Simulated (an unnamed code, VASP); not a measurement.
# TaSe2: VASP beside the unnamed code, part 2 of 2

Aim: how closely do two programs agree when they are given the same cell, functional and k mesh? Of the first pair: The structure shown is the start of the unnamed-code relaxation below; VASP solves that cell, so the two are compared at the walk's first step.

VASP 6.6.1 and the unnamed code.

So far: The structure; the unnamed code: relaxation, PBE; VASP: single point, PBE, start cell, pair 1.

## Step 3: VASP: single point, PBE, start cell, pair 1 (continued)

Level of this step: PBE; plane waves and PAW (Ta_pv, Se) (VASP).

Numbers of over 12 decimals in the logs are rounded to 6 here.

OUTCAR, selected parts (step 3):

```text
ion  position               nearest neighbor table
   1  0.667  0.667  0.314-   2 2.65   2 2.65   2 2.65   3 2.65   3 2.65   3 2.65
   2  0.000  0.000  0.368-   1 2.65   1 2.65   1 2.65
   3  0.000  0.000  0.259-   1 2.65   1 2.65   1 2.65

  LATTYP: Found a hexagonal cell.
 ALAT       =     3.5747730502
 C/A-ratio  =     8.5162195118

 Subroutine GETGRP returns: Found  6 space group operations
 (whereof  6 operations were pure point group operations)

The static configuration has the point symmetry C_3v.

 Found     12 irreducible k-points:

   k-points           NKPTS =     12   k-points in BZ     NKDIM =     12   number of bands    NBANDS=     17

   dimension x,y,z NGX =    24 NGY =   24 NGZ =  200
   dimension x,y,z NGXF=    48 NGYF=   48 NGZF=  400

   ENCUT  =  400.0 eV  29.40 Ry    5.42 a.u.   5.83  5.83 49.65*2*pi/ulx,y,z

   NELECT =      23.0000    total number of electrons

 k-points in reciprocal lattice and weights: Automatic mesh
   0.00000000  0.00000000  0.00000000       0.012
   0.11111111 -0.00000000  0.00000000       0.074
   0.22222222  0.00000000  0.00000000       0.074
   0.33333333  0.00000000  0.00000000       0.074
   0.44444444  0.00000000  0.00000000       0.074
   0.22222222  0.11111111  0.00000000       0.074
   0.33333333  0.11111111  0.00000000       0.148
   0.44444444  0.11111111  0.00000000       0.148
  -0.44444444  0.11111111  0.00000000       0.074
   0.44444444  0.22222222  0.00000000       0.074
  -0.44444444  0.22222222  0.00000000       0.148
  -0.33333333  0.33333333  0.00000000       0.025

 dipolmoment           0.000000      0.000000     -0.000177 electrons x Angstroem

 average (electrostatic) potential at core
       1 -46.9439       2 -61.4576       3 -61.4549

 E-fermi :  -3.5838

 k-point     1 :       0.0000    0.0000    0.0000
  band No.  band energies     occupation
    ...
      7      -5.6621      2.00000
      8      -5.6621      2.00000
      9      -4.8975      2.00000
     10      -4.6627      2.00000
     11      -4.6627      2.00000
     12      -2.7576      0.00000
     13      -0.6797      0.00000
     14      -0.6797      0.00000
     15      -0.5221      0.00000
     16      -0.5221      0.00000
    ...

 k-point     2 :       0.1111   -0.0000    0.0000
  band No.  band energies     occupation
    ...
      7      -6.1607      2.00000
      8      -5.5457      2.00000
      9      -5.4045      2.00000
     10      -4.8999      2.00000
     11      -4.4870      2.00000
     12      -2.9234      0.00000
     13      -0.8685      0.00000
     14      -0.8270      0.00000
     15      -0.6587      0.00000
     16      -0.3888      0.00000
    ...

 k-point     3 :       0.2222    0.0000    0.0000
  band No.  band energies     occupation
    ...
      7      -7.1453      2.00000
      8      -6.1986      2.00000
      9      -5.3865      2.00000
     10      -5.2526      2.00000
     11      -4.6246      2.00000
     12      -3.4408      0.10820
     13      -0.9547      0.00000
     14      -0.8978      0.00000
     15      -0.7207      0.00000
     16       0.2016      0.00000
    ...

  Total       -2.5747860     -2.5747856     -0.7669956     -0.0000004      0.0000000      0.0000000
  in kB      -12.2441563    -12.2441545     -3.6473765     -0.0000020      0.0000000      0.0000000
  external PRESSURE =      -9.3785624 kB  Pullay stress =       0.0000000 kB

  energy-cutoff  :      400.00
  volume of cell :      336.92
      direct lattice vectors                 reciprocal lattice vectors
     3.574773000  0.000000000  0.000000000     0.279738042 -0.161506891  0.000000000
     1.787387000  3.095844000  0.000000000     0.000000000  0.323013692  0.000000000
     0.000000000  0.000000000 30.443552000     0.000000000  0.000000000  0.032847678

 POSITION                                       TOTAL-FORCE (eV/Angst)
 -----------------------------------------------------------------------------------
      3.57477      2.06390      9.55158        -0.000000      0.000000     -0.014774
      0.00000      0.00000     11.21159         0.000000      0.000000     -0.216332
      0.00000      0.00000      7.88982         0.000000      0.000000      0.231106
 -----------------------------------------------------------------------------------
    total drift:                                0.000107      0.000001      0.000009

  FREE ENERGIE OF THE ION-ELECTRON SYSTEM (eV)
  ---------------------------------------------------
  free  energy   TOTEN  =       -21.1947998978 eV

  energy  without entropy=      -21.1723925205  energy(sigma->0) =      -21.18359621

 vacuum level on the upper side and lower side of the slab         1.879         1.882

 total charge
# of ion       s       p       d       tot
------------------------------------------
    1        0.281   6.154   2.215   8.650
    2        1.467   2.348   0.045   3.860
    3        1.467   2.347   0.044   3.859
--------------------------------------------------
tot          3.214  10.850   2.304  16.368

[... 3 further parts left out ...]
```

This run has no spin polarisation. Its electron count is odd, so without a moment it is a metal by construction.

## Step 4: Comparison

Known differences besides the potentials themselves: the unnamed code cuts the interaction across the vacuum, VASP repeats the sheet with a dipole correction (LDIPOL); the data sets hold 45 valence electrons in the unnamed code (on its default PAW (the set named soft_2) files) and 23 in VASP; the cutoff is 420 eV in the unnamed code and 400 eV in VASP. Total energies have different zeros and are not compared.

Forces (eV/Å; atoms numbered as in POSCAR):

| atom | unnamed code x, y, z | VASP x, y, z |
| --- | --- | --- |
| Ta1 | 0.000, 0.000, -0.015 | 0.000, 0.000, -0.015 |
| Se2 | 0.000, 0.000, -0.241 | 0.000, 0.000, -0.216 |
| Se3 | 0.000, 0.000, 0.256 | 0.000, 0.000, 0.231 |

The forces differ by 12 meV/Å r.m.s., which is 11.0 % of the r.m.s. force of 0.106 eV/Å (both taken over all components). Where the cell holds vacuum, a pressure given here is an average over it and none of the material.

## Step 5: unnamed code: relaxation, PBE

This run makes the geometry at which the two programs are then compared.

The structure compared here is the end of the unnamed-code relaxation.

This is the run of step 2 again, met here at its other cell.

## Step 6: VASP: single point, PBE, relaxed cell, pair 2

The same cell, functional, mesh and smearing now go to VASP, with its own data sets.

INCAR reads:

```
SYSTEM = TaSe2
PREC = Accurate
ENCUT = 400
EDIFF = 1E-06
NELM = 120
ISMEAR = -1
SIGMA = 0.05
LREAL = .FALSE.
ALGO = Normal
GGA = PE
NBANDS = 17
LASPH = .TRUE.
LORBIT = 11
LWAVE = .FALSE.
LCHARG = .FALSE.
ISIF = 2
LDIPOL = .TRUE.
IDIPOL = 3
DIPOL = 0.5 0.5 0.314
LVHAR = .TRUE.
GGA_COMPAT = .FALSE.
NELMDL = -8
```

POSCAR reads:

```
TaSe2
1.0
    3.4743467127     -0.0000000056      0.0000000000
    1.7371733612      3.0088725119      0.0000000000
    0.0000000000      0.0000000000     30.4435523584
Ta Se
1 2
Direct
    0.6666666667      0.6666666667      0.3137282764
    0.0000000000      0.0000000000      0.3687021911
    0.0000000000      0.0000000000      0.2587539560
```

KPOINTS reads:

```
Automatic mesh
0
Gamma
9 9 1
0 0 0
```

PAW data sets: Ta_pv and Se (PBE family, release 64).

Command:

```sh
mpirun -np 1 vasp_std
```

Log:

```text
[... set-up lines as in an earlier step ...]
 entering main loop
       N       E                     dE             d eps       ncg     rms          rms(c)
DAV:   1     0.116660874244E+03    0.11666E+03   -0.86955E+03   520   0.768E+02
DAV:   2    -0.957195854371E+01   -0.12623E+03   -0.12383E+03   559   0.175E+02
DAV:   3    -0.223056661617E+02   -0.12734E+02   -0.12670E+02   596   0.557E+01
DAV:   4    -0.224866756472E+02   -0.18101E+00   -0.18044E+00   568   0.785E+00
[...]
DAV:  23    -0.212643582521E+02   -0.59799E-05   -0.27389E-07   379   0.116E-03    0.439E-04
DAV:  24    -0.212643609551E+02   -0.27029E-05   -0.85467E-08   389   0.758E-04    0.299E-04
DAV:  25    -0.212643617680E+02   -0.81288E-06   -0.84241E-09   252   0.299E-04
   1 F= -.21264362E+02 E0= -.21252998E+02  d E =-.227285E-01
```

From OUTCAR (step 6):

```text
  Total        0.0464397      0.0464397      0.0877180      0.0000000      0.0000000      0.0000000
  in kB        0.2337909      0.2337909      0.4415979      0.0000000      0.0000000      0.0000000
  external PRESSURE =       0.3030599 kB  Pullay stress =       0.0000000 kB

 POSITION                                       TOTAL-FORCE (eV/Angst)
 -----------------------------------------------------------------------------------
      3.47435      2.00592      9.55100         0.000000     -0.000000     -0.000000
      0.00000      0.00000     11.22460        -0.000000      0.000000      0.033357
      0.00000      0.00000      7.87739        -0.000000      0.000000     -0.033357
 -----------------------------------------------------------------------------------
    total drift:                                0.000000      0.000000      0.009228

  FREE ENERGIE OF THE ION-ELECTRON SYSTEM (eV)
  ---------------------------------------------------
  free  energy   TOTEN  =       -21.2643617680 eV

  energy  without entropy=      -21.2416333153  energy(sigma->0) =      -21.25299754

[... 1 part as in an earlier step ...]

[... 2 further parts left out ...]
[key lines of the parts left out:]
E-fermi :  -3.4247
```

## Step 7: Side by side

What differs besides the data sets and the points named for the pairs above, as far as they apply: the data sets hold 45 valence electrons in the unnamed code (on its default PAW (the set named soft_2) files) and 23 in VASP. Total energies have different zeros and are not compared.

The largest component of a force difference here is 31 meV/Å. Where the cell holds vacuum, a pressure given here is an average over it and none of the material.

## Step 8: Other set-ups

Further runs change the set-up of one program: the unnamed code's method, potentials or start, or VASP's data sets, cutoff or form of LDA. The table gives that difference for each run.

| run | r.m.s. force difference (meV/Å) |
| --- | --- |
| as above | 15 |
| VASP with the data sets Ta and Se_sv_GW and a cutoff of 620 eV | 30 |

## Step 9: Results

| Quantity | Value |
| --- | --- |
| r.m.s. force difference (single point, PBE, start cell, pair 1) | 12 meV/Å |
| r.m.s. force difference (single point, PBE, relaxed cell, pair 2) | 15 meV/Å |

The r.m.s. force difference is 15 meV/Å (single point, PBE, relaxed cell, pair 2), beyond the 12 meV/Å picked in this series as the mark of a large difference. The data sets hold unlike numbers of valence electrons (45 in the unnamed code and 23 in VASP), so part of the differences may come from the potentials. Single point, PBE, relaxed cell, pair 2, VASP with the data sets Ta and Se_sv_GW and a cutoff of 620 eV: r.m.s. force difference goes from 15 to 30 meV/Å. Such differences can come from data sets, numerical settings and the points named under the comparisons, not from the functional's error against experiment.

[Lines on the potential files, build, host, timing and source positions are cut from VASP's logs without a mark.]

[Logs are printed without paths, hosts, clocks, repeated set-up lines and the standing remarks that a program may print on its own settings, such as how far it seeks lower states.]

[Hosts, paths, dates, database ids (printed as entryN), source tags and the programs' standing remarks are cut or masked in the printed files.]

[VASP runs that did not converge can be left out without a line of their own.]
